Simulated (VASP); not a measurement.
Set up this calculation in VASP 6.6.1, as the native input.

| Item | Value |
| --- | --- |
| Task | relaxation of cell and atoms |
| Functional | PBE |
| Dispersion | D3(BJ) |
| Potentials or basis | VASP PAW PBE potentials, release 64 (Sc_sv, F) |
| Cutoff | 600 eV |
| k mesh | 6 × 6 × 6 |
| Occupations | gaussian, width 0.02 eV |
| Spin | no spin polarisation |
| Dipole correction | no |
| Further INCAR settings | ALGO = Fast; EDIFF = 1e-06; IBRION = 2; EDIFFG = -0.005; NSW = 70; ISIF = 3 |

The structure of ScF3 lies in POSCAR:

```
ScF3
1.0
    4.0624767773      0.0000000000      0.0000000000
    0.0000000000      4.0624767773      0.0000000000
    0.0000000000      0.0000000000      4.0624767773
Sc F
1 3
Direct
    0.0000000000      0.0000000000      0.0000000000
    0.5000000000      0.0000000000      0.0000000000
    0.0000000000      0.5000000000      0.0000000000
    0.0000000000      0.0000000000      0.5000000000
```

These files were run (other wordings do the same):

INCAR

```
SYSTEM = ScF3
PREC = Accurate
ENCUT = 600
EDIFF = 1E-6
ISMEAR = 0
SIGMA = 0.02
LREAL = .FALSE.
LASPH = .TRUE.
NELM = 80
ALGO = Fast
ISIF = 3
LWAVE = .FALSE.
LCHARG = .FALSE.
GGA = PE
IVDW = 12
IBRION = 2
NSW = 70
EDIFFG = -0.005
```

KPOINTS

```
Automatic mesh
0
G
  6 6 6
  0 0 0
```

Potentials or basis: VASP PAW PBE potentials, release 64 (Sc_sv, F).

Run with:

```bash
$ cat potpaw_PBE.64/Sc_sv/POTCAR potpaw_PBE.64/F/POTCAR > POTCAR
$ mpirun -np 1 vasp_std > vasp.out
```

It gave:

```
Relaxed volume                         : 16.66 Å³/atom
Relaxed cell                           : a = 4.054 Å, b = 4.054 Å, c = 4.054 Å, α = 90.00°, β = 90.00°, γ = 90.00°
Space group after relaxing (to 0.05 Å) : Pm-3m (No. 221)
Energy gained by relaxing              : 0.2 meV/atom
Ionic steps                            : 3
Pressure after relaxing                : 0.0 GPa
Band gap on the k mesh                 : 6.16 eV, indirect (least direct gap 6.67 eV)
Dispersion energy per atom             : -0.091 eV
```

Run time: 22 s on 1 thread of Intel(R) Xeon(R) 6975P-C (Granite Rapids), with other jobs on the host, peak memory 0.2 GiB.
